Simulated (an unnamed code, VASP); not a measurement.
# TePd: VASP beside the unnamed code, part 2 of 2

Aim: how closely do two programs agree when they are given the same cell, functional and k mesh?

VASP 6.6.1 and the unnamed code.

So far: The starting structure; VASP: relaxation of cell and atoms, r2SCAN with rVV10.

**3. The unnamed code: relaxation of cell and atoms, r2SCAN with rVV10**

Level of this step: the unnamed code beside VASP: Kohn-Sham DFT, plane waves, r2SCAN with rVV10 (unnamed code).

The unnamed code runs on its default PAW (the set named soft_2) files.

The same cell, functional, mesh and smearing now go to the unnamed code, which takes its cutoff from its data sets.

Input file input.yaml:

```yaml
crystal:
  lattice:
    - [4.1521, 0.0, 0.0]
    - [-2.07605, 3.5958240791, 0.0]
    - [0.0, 0.0, 5.6719]
  atoms:
    - { symbol: Te, position: [0.3333333333, 0.6666666667, 0.25] }
    - { symbol: Te, position: [0.6666666667, 0.3333333333, 0.75] }
    - { symbol: Pd, position: [0.0, 0.0, 0.0] }
    - { symbol: Pd, position: [0.0, 0.0, 0.5] }
hamiltonian:
  xc: r2scan
  pseudopotentials: { kind: paw }
  dispersion: rvv10
kpoints:
  mp_grid: { grid: [5, 5, 4] }
scf:
  occupations: { method: fermi_dirac, width: 0.05 }
relax:
  f_tol: 0.01
  max_steps: 60
  cell: { stress_tol: 0.05 }
output:
  forces: true
  stress: true
```

Started as:

```sh
$ dft run input.yaml --threads 4 --pin off --max-ram 9216MiB --backend cpu --events-out ev --progress --plain --runs-dir out
```

Numbers of over 12 decimals in the logs are rounded to 6 here.

Output:

```text
Engine: dft, aarch64-unknown-linux-gnu
Pseudopotentials: kind: paw
Pseudopotential: Te, paw, valence charge 16, recommended cutoff 500 eV (meta_gga), Te.paw
Pseudopotential: Pd, paw, valence charge 18, recommended cutoff 500 eV (meta_gga), Pd.paw
Functional definition: r2SCAN+rVV10
  parameter k0 = 0.174
  parameter k1 = 0.065
  parameter a1 = 4.9479
  exchange = r2scan_x(k0 = k0, k1 = k1, a1 = a1)
  correlation = r2scan_c + rvv10(11.95, 0.0093)
Crystal: 4 atoms, lattice volume = 84.683 Å³
Basis set: ecut = 500 eV, 2151 PW (Γ), exchange–correlation on 144×144×192 points (64 copies of the dense FFT grid, shifted against one another)
Bands: 41, of which v1, the nominal top of the filled ones, is band 34 counted from 1 (33 counted from 0)
Symmetry: 24 space group operations
Space group: P63/mmc (ITA 194), of the structure as read, at distance tolerance 4.4e-5 Å
k-points: 15 of 100
Non-local potential: Te, projectors of the file, l = 0: 2, l = 1: 2, l = 2: 2, l = 3: 2
Non-local potential: Pd, projectors of the file, l = 0: 2, l = 1: 2, l = 2: 2, l = 3: 1
PAW form: soft (Blöchl's): semilocal exchange-correlation on the pseudo side does not see the compensation charge
rVV10 density: all electrons in the spheres
PAW frozen core: Te, regenerated for the run's functional (the file was generated under x = pbe(κ = 0.804, μ = 0.219515), c = pbe(β = 0.066725))
PAW frozen core: Pd, regenerated for the run's functional (the file was generated under x = pbe(κ = 0.804, μ = 0.219515), c = pbe(β = 0.066725))
PAW one-centre angular grid: Te, 590 points (default); XC on 160 Gauss nodes
PAW one-centre angular grid: Pd, 590 points (default); XC on 160 Gauss nodes
Initial density: superposition of atomic densities (neutral atoms: chi_scale 0, normalization atom), corrected by the library's trained network
Initial wavefunctions: pseudopotential atomic-orbital guess
Functional: x = r2scan, c = r2scan + rvv10(b = 11.95, C = 0.0093); τ floored in thin density (d = 2e-4 eV/Å³)
SCF iter   1: F=—  HF=-27955.222627 eV  |F-HF|=—  |Δ(HF+E_count)|=         —  Δρ=8.52e-3  dr2=2.64e-2  dr2_τ=1.80e-2  ethr=1.77e-3  ⟨swp⟩=6.8  Hψ=2504  notcnv=0  defer=4
preconditioner: auto → LDOS  [insulator: Δε(μ)=0.191 eV  Ē_g=9.226 eV  σ=0.050 eV  W_gap=0.67  n_scr=22 (ndim 8)  ℏωp=22.8 eV  f_vac=0.021  D(μ)=1.53/eV (n_scr^D=8)  ε∞_Penn≈7.1  β→1.0]
SCF iter   2: F=—  HF=-27955.256174 eV  |F-HF|=—  |Δ(HF+E_count)|=   3.35e-2  Δρ=1.83e-3  dr2=2.64e-3  dr2_τ=4.37e-4  ethr=3.88e-5  ⟨swp⟩=3.0  Hψ=1322  notcnv=0  defer=17
SCF iter   3: F=—  HF=-27955.256058 eV  |F-HF|=—  |Δ(HF+E_count)|=   1.16e-4  Δρ=6.34e-4  dr2=3.16e-4  dr2_τ=5.12e-5  ethr=3.88e-6  ⟨swp⟩=2.7  Hψ=1088  notcnv=0  defer=2
automatic band count: iteration 3 solves 40 bands in place of 41: the levels show a gap, and the empty bands left out lie too high to hold charge; the band table lists the bands solved (type scf.n_extra_bands for more)
SCF iter   4: F=—  HF=-27955.256005 eV  |F-HF|=—  |Δ(HF+E_count)|=   5.32e-5  Δρ=1.05e-4  dr2=6.45e-6  dr2_τ=1.67e-6  ethr=4.65e-7  ⟨swp⟩=2.1  Hψ=810  notcnv=0  defer=2
SCF iter   5: F=—  HF=-27955.256009 eV  |F-HF|=—  |Δ(HF+E_count)|=   3.45e-6  Δρ=3.04e-5  dr2=6.94e-7  dr2_τ=4.36e-8  ethr=9.48e-9  ⟨swp⟩=2.0  Hψ=1097  notcnv=0  defer=2
SCF iter   6: F=-27955.256008 eV  HF=-27955.256008 eV  |F-HF|=7.99e-9  |Δ(HF+E_count)|=   2.11e-7  Δρ=6.05e-6  dr2=3.19e-8  dr2_τ=4.87e-10  ethr=1.47e-10  ⟨swp⟩=5.0  Hψ=2233  notcnv=0
SCF 1 converged in 6 iterations: F = -27955.256008 eV  dr2 = 3.19e-8
  greatest PAW one-centre occupation: 1.003 electrons in one spin orbital (limit 2), on the Pd atom at site 3 (counted from 0), in its partial waves of l = 0
relax step   1: F+E_penalty+E_count = -27955.25600838 eV  Δ(F+E_penalty+E_count) = +0.000e0 eV  max|allowed force component| = 6.650e-18 eV/Å  Δτ_max = 0.0000 Å  P = +1.047 GPa  Ω = 84.683 Å³  (6 SCF iters, dr2 threshold 1.00e-7 eV, accepted)
[...]
relax step   2: F+E_penalty+E_count = -27955.25040575 eV  Δ(F+E_penalty+E_count) = +5.603e-3 eV  max|allowed force component| = 1.402e-17 eV/Å  Δτ_max = 0.0000 Å  P = -1.630 GPa  Ω = 86.776 Å³  energy of the carried Pulay correction = -1.443e-3 eV  (6 SCF iters, dr2 threshold 4.00e-7 eV, rejected (line search))
[...]
relax step   3: F+E_penalty+E_count = -27955.25806366 eV  Δ(F+E_penalty+E_count) = -2.055e-3 eV  max|allowed force component| = 2.313e-18 eV/Å  Δτ_max = 0.0000 Å  P = -0.016 GPa  Ω = 85.480 Å³  energy of the carried Pulay correction = -5.537e-4 eV  (7 SCF iters, accepted)
[...]
relax step   4: F+E_penalty+E_count = -27955.25863826 eV  Δ(F+E_penalty+E_count) = -5.746e-4 eV  max|allowed force component| = 2.313e-18 eV/Å  Δτ_max = 0.0000 Å  P = -0.012 GPa  Ω = 85.480 Å³  stress off target by 1.86e-2 GPa  SCF on the basis re-selected at this cell (its energy is not comparable with the rows above)  (5 SCF iters)
basis re-selected at this cell: Δ(F+E_penalty+E_count) = -5.746e-4 eV, ΔP = +0.004 GPa vs the last step (what re-selecting the basis moved, of the pressure what is left beyond the Pulay correction that the steps carried, after the strain that the cell walked since its last selection, with what the two solves' SCF thresholds leave and, on support functions, any second-order correction that the steps lacked; it is no m [...]
SCF converged after 5 iterations
Free energy (F): -27955.258638 eV
Harris-Foulkes:  -27955.258638 eV  (|F-HF|=1.46e-11)
Internal energy: -27955.245129 eV  (E = F + TS)
E sigma→0 (E₀):  -27955.251884 eV
Entropy (-TS):   -0.013509 eV (-3.377 meV/atom)
Fermi energy:    14.680017 eV
--- Per-component energies (eV) ---
  E_band       = -892.510933
  E_kinetic    = 1394.102406
  E_local      = -6571.347475  (includes V_loc(G=0)·N_el)
  E_nonlocal   = -184.006495
  E_hartree    = 3295.282092
  E_xc         = -544.343783
  E_vxc        = -688.661884  (∫ρ·V_xc dr)
  E_paw        = -16919.138508  (= ΣΔE_a)
  E_vpaw       = -1481.285736  (= ΣTr[D̂ρ^β])
  E_aug_tail   = 0.000171  (compensation charges beyond the density's cutoff)
  E_vtau       = 48.123492  (kinetic-family band-sum trace: ∫τ·v_τ [+ j·A + Jᵃ·Aᵃ] dr)
  E_ewald      = -8425.459074
  E_core_change = -0.334462  (= ΣΔE_core)
  E_smearing   = -0.013509  (= −TS)
  E_closure    = 0.000000  (closes the sum)
  Σ components = -27955.258638   (vs F -27955.258638, Δ=0.00e0)
--- Forces (eV/Å), atoms counted from 1 ---
  atom   1  Te     0.00000000    -0.00000000    -0.00000000
  atom   2  Te    -0.00000000     0.00000000     0.00000000
  atom   3  Pd     0.00000000     0.00000000     0.00000000
  atom   4  Pd     0.00000000     0.00000000     0.00000000
  max |Σ_I F_I| component: 8.67e-19 eV/Å
--- Stress (GPa, compression-positive) ---
       -0.018641       0.000000       0.000000
       -0.000000      -0.018641       0.000000
        0.000000       0.000000       0.000425
  P = ⅓ Tr σ = -0.0123 GPa (-0.123 kbar)
--- Relaxed structure (3 steps of the walk, 2 accepted, 1 SCFs on fresh bases) ---
  F+E_penalty+E_count = -27955.25863826 eV   max|allowed force component| = 2.313e-18 eV/Å   (the final SCF, on the basis selected at the relaxed cell)
  cell:  # Å, volume = 85.4800 Å³
    - [4.162015, 0.0, 0]
    - [-2.081007, 3.604410, 0]
    - [0, 0.0, 5.698054]
  atoms:
    - { symbol: Te, position: [0.333333, 0.666667, 0.250000] }
    - { symbol: Te, position: [0.666667, 0.333333, 0.750000] }
    - { symbol: Pd, position: [0, 0, 0] }
    - { symbol: Pd, position: [0, 0, 0.500000] }
```

Elapsed: 12 s, on 4 threads of Arm Neoverse V2, shared host; peak memory 0.7 GiB.

**4. Comparison**

Known differences besides the PAW data sets themselves: VASP keeps PBE cores, the unnamed code makes them for the functional; both relaxations stop at a tolerance, which leaves soft axes loose, and VASP keeps its plane-wave basis; the data sets hold 68 valence electrons in the unnamed code (default PAW (the set named soft_2) files) and 32 in VASP; the cutoff is 500 eV in the unnamed code and 520 eV in VASP; the unnamed code adds a Pulay correction to the stress that steers its cell, VASP none. Total energies have different zeros and are not compared.

Both answers:

| quantity | unnamed code | VASP | difference |
| --- | --- | --- | --- |
| volume (Å³) | 85.48 | 85.84 | -0.42 % |
| edge a after relaxation, in the typed setting (Å) | 4.162 | 4.166 | -0.09 % |
| edge c after relaxation, in the typed setting (Å) | 5.698 | 5.711 | -0.23 % |

The walks stopped with -0.01 GPa left in the unnamed code and 0.01 GPa in VASP; each walk ends within a tolerance, so the volume difference is uncertain by about these residues over the bulk modulus, most in soft cells.

**5. What came out**

| Item | Value |
| --- | --- |
| difference in volume (relaxation of cell and atoms, r2SCAN with rVV10) | -0.42 % |

In words: The difference in volume is -0.42 % (relaxation of cell and atoms, r2SCAN with rVV10), within the 1.2 % picked in this series as the mark of a large difference, as far as the stopping tolerances let one tell. Differences of this kind measure data sets and numerical settings, not the functional's error against experiment.

[Lines on the potential files, build, host, timing and source positions are cut from VASP's logs without a mark.]

[Logs are printed without paths, hosts, clocks, repeated set-up lines and the standing remarks that a program may print on its own settings, such as how far it seeks lower states.]

[Hosts, paths, dates, database ids (printed as entryN), source tags and the programs' standing remarks are cut or masked in the printed files.]
